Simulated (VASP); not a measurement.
# TlSn (P4/mmm) in VASP: further runs, part 2 of 2

VASP 6.6.1. Earlier steps stand in the parts before.

**4. Single point, r2SCAN**

This run uses another cell than the first one, of 28.95 Å³/atom.

Contents of POSCAR:

```
TlSn
1.0
    3.2595214851      0.0000000000      0.0000000000
    0.0000000000      3.2595214851      0.0000000000
    0.0000000000      0.0000000000      5.4498262652
Tl Sn
1 1
Direct
    0.0000000000      0.0000000000      0.0000000000
    0.5000000000      0.5000000000      0.5000000000
```

Contents of INCAR.step1:

```
ALGO = Normal
EDIFF = 1E-4
ENCUT = 520
GGA = PE
ISMEAR = 0
LASPH = T
LCHARG = F
LREAL = F
LWAVE = T
NBANDS = 20
NELM = 60
PREC = Accurate
SIGMA = 0.1
```

Contents of INCAR.step2:

```
ALGO = Normal
EDIFF = 1E-6
ENCUT = 520
ISIF = 2
ISMEAR = 0
ISTART = 1
LASPH = T
LCHARG = T
LELF = T
LMIXTAU = T
LREAL = F
LVHAR = T
LWAVE = F
METAGGA = R2SCAN
NBANDS = 20
NELM = 60
PREC = Accurate
SIGMA = 0.1
```

Contents of KPOINTS:

```
k-points
0
Gamma
  12 12 10
```

Run with:

```console
cat potpaw_PBE.64/Tl_d/POTCAR potpaw_PBE.64/Sn_d/POTCAR > POTCAR
cp INCAR.step1 INCAR
mpirun -np 1 vasp_std > vasp.out
cp INCAR.step2 INCAR
mpirun -np 1 vasp_std > vasp.out
```

Wall time 3.8 min (1 thread of Intel Xeon 6975P-C (Granite Rapids), shared host); peak memory 0.32 GiB.

Results (log left out):

```yaml
Free_energy: -77.6645 eV
Pressure: 0.0 GPa
Band_gap_on_the_k_mesh: zero (an odd number of electrons rules out a gap without spin polarisation)
```

Levels at points of the mesh, in eV from the Fermi level:
```tsv
k point	band 11	band 12	band 13	band 14	band 15	band 16	band 17	band 18
(0.00, 0.00, 0.00)	-10.79	-5.97	-3.53	4.48	4.48	8.35	8.45	8.94
(0.50, 0.00, 0.00)	-7.22	-6.46	-1.55	-0.50	0.45	1.25	7.45	9.70
(0.50, 0.50, 0.00)	-3.94	-3.10	-2.36	-2.36	2.23	2.23	2.25	4.26
(0.00, 0.00, 0.50)	-9.66	-8.99	1.84	3.01	5.37	5.37	7.26	7.26
(0.50, 0.00, 0.50)	-6.59	-5.71	-4.10	-3.34	4.75	5.79	7.44	9.11
(0.50, 0.50, 0.50)	-3.95	-2.93	-1.37	-1.37	0.16	0.16	1.63	1.97
```

Caveat: the PAW data sets were made with another functional, which shifts forces and pressure a little; spin-orbit coupling is left out, which moves the levels of the heavy elements.

**5. Single point, r2SCAN**

This run uses another cell than the first one, of 28.95 Å³/atom.

POSCAR is that of step 4.

Contents of INCAR.step1:

```
SYSTEM = TlSn
  PREC = Accurate
  ENCUT = 520
  ISMEAR = 0
  SIGMA = 0.1
  LREAL = .FALSE.
  LASPH = .TRUE.
  NELM = 60
  NBANDS = 20
  GGA = PE
  ALGO = Normal
  EDIFF = 1E-4
  LWAVE = .TRUE.
  LCHARG = .FALSE.
```

Contents of INCAR.step2:

```
SYSTEM = TlSn
  PREC = Accurate
  ENCUT = 520
  EDIFF = 1E-7
  ISMEAR = 0
  SIGMA = 0.1
  LREAL = .FALSE.
  LASPH = .TRUE.
  NELM = 60
  ALGO = Normal
  ISIF = 2
  LWAVE = .FALSE.
  LCHARG = .FALSE.
  METAGGA = R2SCAN
  LMIXTAU = .TRUE.
  NBANDS = 20
  ISTART = 1
```

Contents of KPOINTS:

```
Automatic mesh
0
G
  12 12 10
  0 0 0
```

Potentials or basis: VASP PAW PBE potentials, release 64 (Tl_d, Sn_d).

Run with:

```console
cat potpaw_PBE.64/Tl_d/POTCAR potpaw_PBE.64/Sn_d/POTCAR > POTCAR
cp INCAR.step1 INCAR
mpirun -np 1 vasp_std > vasp.out
cp INCAR.step2 INCAR
mpirun -np 1 vasp_std > vasp.out
```

OUTCAR:

```text
SYSTEM = TlSn
   PREC = Accurate
   ENCUT = 520
   EDIFF = 1E-7
   ISMEAR = 0
   LREAL = .FALSE.
   LASPH = .TRUE.
   NELM = 60
   ISIF = 2
   METAGGA = R2SCAN
   ISTART = 1

 ion  position               nearest neighbor table
   1  0.000  0.000  0.000-   2 3.57   2 3.57   2 3.57   2 3.57   2 3.57   2 3.57   2 3.57   2 3.57

   2  0.500  0.500  0.500-   1 3.57   1 3.57   1 3.57   1 3.57   1 3.57   1 3.57   1 3.57   1 3.57

  LATTYP: Found a simple tetragonal cell.
 ALAT       =     3.2595214851
 C/A-ratio  =     1.6719712664

  Lattice vectors:

 A1 = (   3.2595214851,   0.0000000000,   0.0000000000)
[... 190 lines left out ...]
      5     -15.1784      2.00000
      6      -5.6964      2.00000
[... 541 lines left out ...]
     19      13.9205      0.00000
     20      14.7381      0.00000

 [... further k-points ...]
[... 5 lines left out ...]
  --------------------------------------------------------------------------------------
  -------------------------------------------------------------------------------------
  Total       -0.0081676     -0.0081676     -0.0007133      0.0000000     -0.0000000      0.0000000
  in kB       -0.2260032     -0.2260032     -0.0197362      0.0000000     -0.0000000      0.0000000
  external PRESSURE =      -0.1572476 kB  Pullay stress =       0.0000000 kB

 VOLUME and BASIS-vectors are now :
 -----------------------------------------------------------------------------
  energy-cutoff  :      520.00
  volume of cell :       57.90
      direct lattice vectors                 reciprocal lattice vectors
     3.259521485  0.000000000  0.000000000     0.306793499  0.000000000  0.000000000
     0.000000000  3.259521485  0.000000000     0.000000000  0.306793499  0.000000000
     0.000000000  0.000000000  5.449826265     0.000000000  0.000000000  0.183492088

 POSITION                                       TOTAL-FORCE (eV/Angst)
 -----------------------------------------------------------------------------------
      0.00000      0.00000      0.00000         0.000000      0.000000      0.000000
      1.62976      1.62976      2.72491         0.000000      0.000000      0.000000
 -----------------------------------------------------------------------------------
    total drift:                                0.000000      0.000000     -0.000000

  FREE ENERGIE OF THE ION-ELECTRON SYSTEM (eV)
  ---------------------------------------------------
  free  energy   TOTEN  =       -77.6645290572 eV

  energy  without entropy=      -77.6601207946  energy(sigma->0) =      -77.66232493
```

OUTCAR.step1:

```text
SYSTEM = TlSn
   PREC = Accurate
   ENCUT = 520
   ISMEAR = 0
   LREAL = .FALSE.
   LASPH = .TRUE.
[... 775 lines left out ...]
      0.00000      0.00000      0.00000         0.000000      0.000000      0.000000
      1.62976      1.62976      2.72491         0.000000      0.000000      0.000000
 -----------------------------------------------------------------------------------
    total drift:                                0.000000      0.000000     -0.000000

  FREE ENERGIE OF THE ION-ELECTRON SYSTEM (eV)
  ---------------------------------------------------
  free  energy   TOTEN  =        -5.9656335748 eV

  energy  without entropy=       -5.9615651138  energy(sigma->0) =       -5.96359934
```

OSZICAR.step1:

```text
N       E                     dE             d eps       ncg     rms          rms(c)
DAV:   1     0.198885874493E+03    0.19889E+03   -0.13761E+04  6908   0.170E+03
DAV:   2     0.863952800586E+01   -0.19025E+03   -0.18538E+03  6804   0.431E+02
DAV:   3    -0.563654158481E+01   -0.14276E+02   -0.14152E+02  7704   0.104E+02
DAV:   4    -0.599566154449E+01   -0.35912E+00   -0.35809E+00  7596   0.163E+01
DAV:   5    -0.600665248408E+01   -0.10991E-01   -0.10991E-01  8352   0.297E+00    0.280E+00
DAV:   6    -0.597200859393E+01    0.34644E-01   -0.69494E-02  7664   0.223E+00    0.192E+00
DAV:   7    -0.596608843323E+01    0.59202E-02   -0.28637E-02  7948   0.158E+00    0.588E-01
DAV:   8    -0.596562306954E+01    0.46536E-03   -0.28188E-03  7240   0.427E-01    0.287E-02
DAV:   9    -0.596563357484E+01   -0.10505E-04   -0.13684E-04  5256   0.996E-02
   1 F= -.59656336E+01 E0= -.59635993E+01  d E =-.406846E-02
```

It took 4.4 min on 1 thread of Intel Xeon 6975P-C (Granite Rapids), shared host; peak memory 0.31 GiB.

Results:

| Item | Value |
| --- | --- |
| Free energy | -77.6645 eV |
| Pressure | 0.0 GPa |
| Band gap on the k mesh | zero (an odd number of electrons rules out a gap without spin polarisation) |

Caveat: the PAW data sets were made with another functional, which shifts forces and pressure a little; spin-orbit coupling is left out, which moves the levels of the heavy elements.

**6. The runs side by side**

```csv
cell,k mesh,gap on the mesh (eV),pressure (GPa)
"a = 2.923, b = 2.923, c = 4.419 Å, 2 atoms",14 × 14 × 10,none,50.3
"a = 3.074, b = 3.074, c = 5.077 Å, 2 atoms",14 × 14 × 8,none,12.1
"a = 3.260, b = 3.260, c = 5.450 Å, 2 atoms",12 × 12 × 10,none,0.0
```

Alike in all rows: task single point; level r2SCAN; potentials or basis VASP PAW PBE potentials, release 64 (Tl_d, Sn_d); no spin polarisation; cutoff (eV) 520; smearing gaussian 0.1 eV.

Caveats: the PAW data sets were made with another functional, which shifts forces and pressure a little; spin-orbit coupling is left out, which moves the levels of the heavy elements; the cell stands under pressure (at least some runs).

Absolute energies hang on the potentials; compare differences alone.
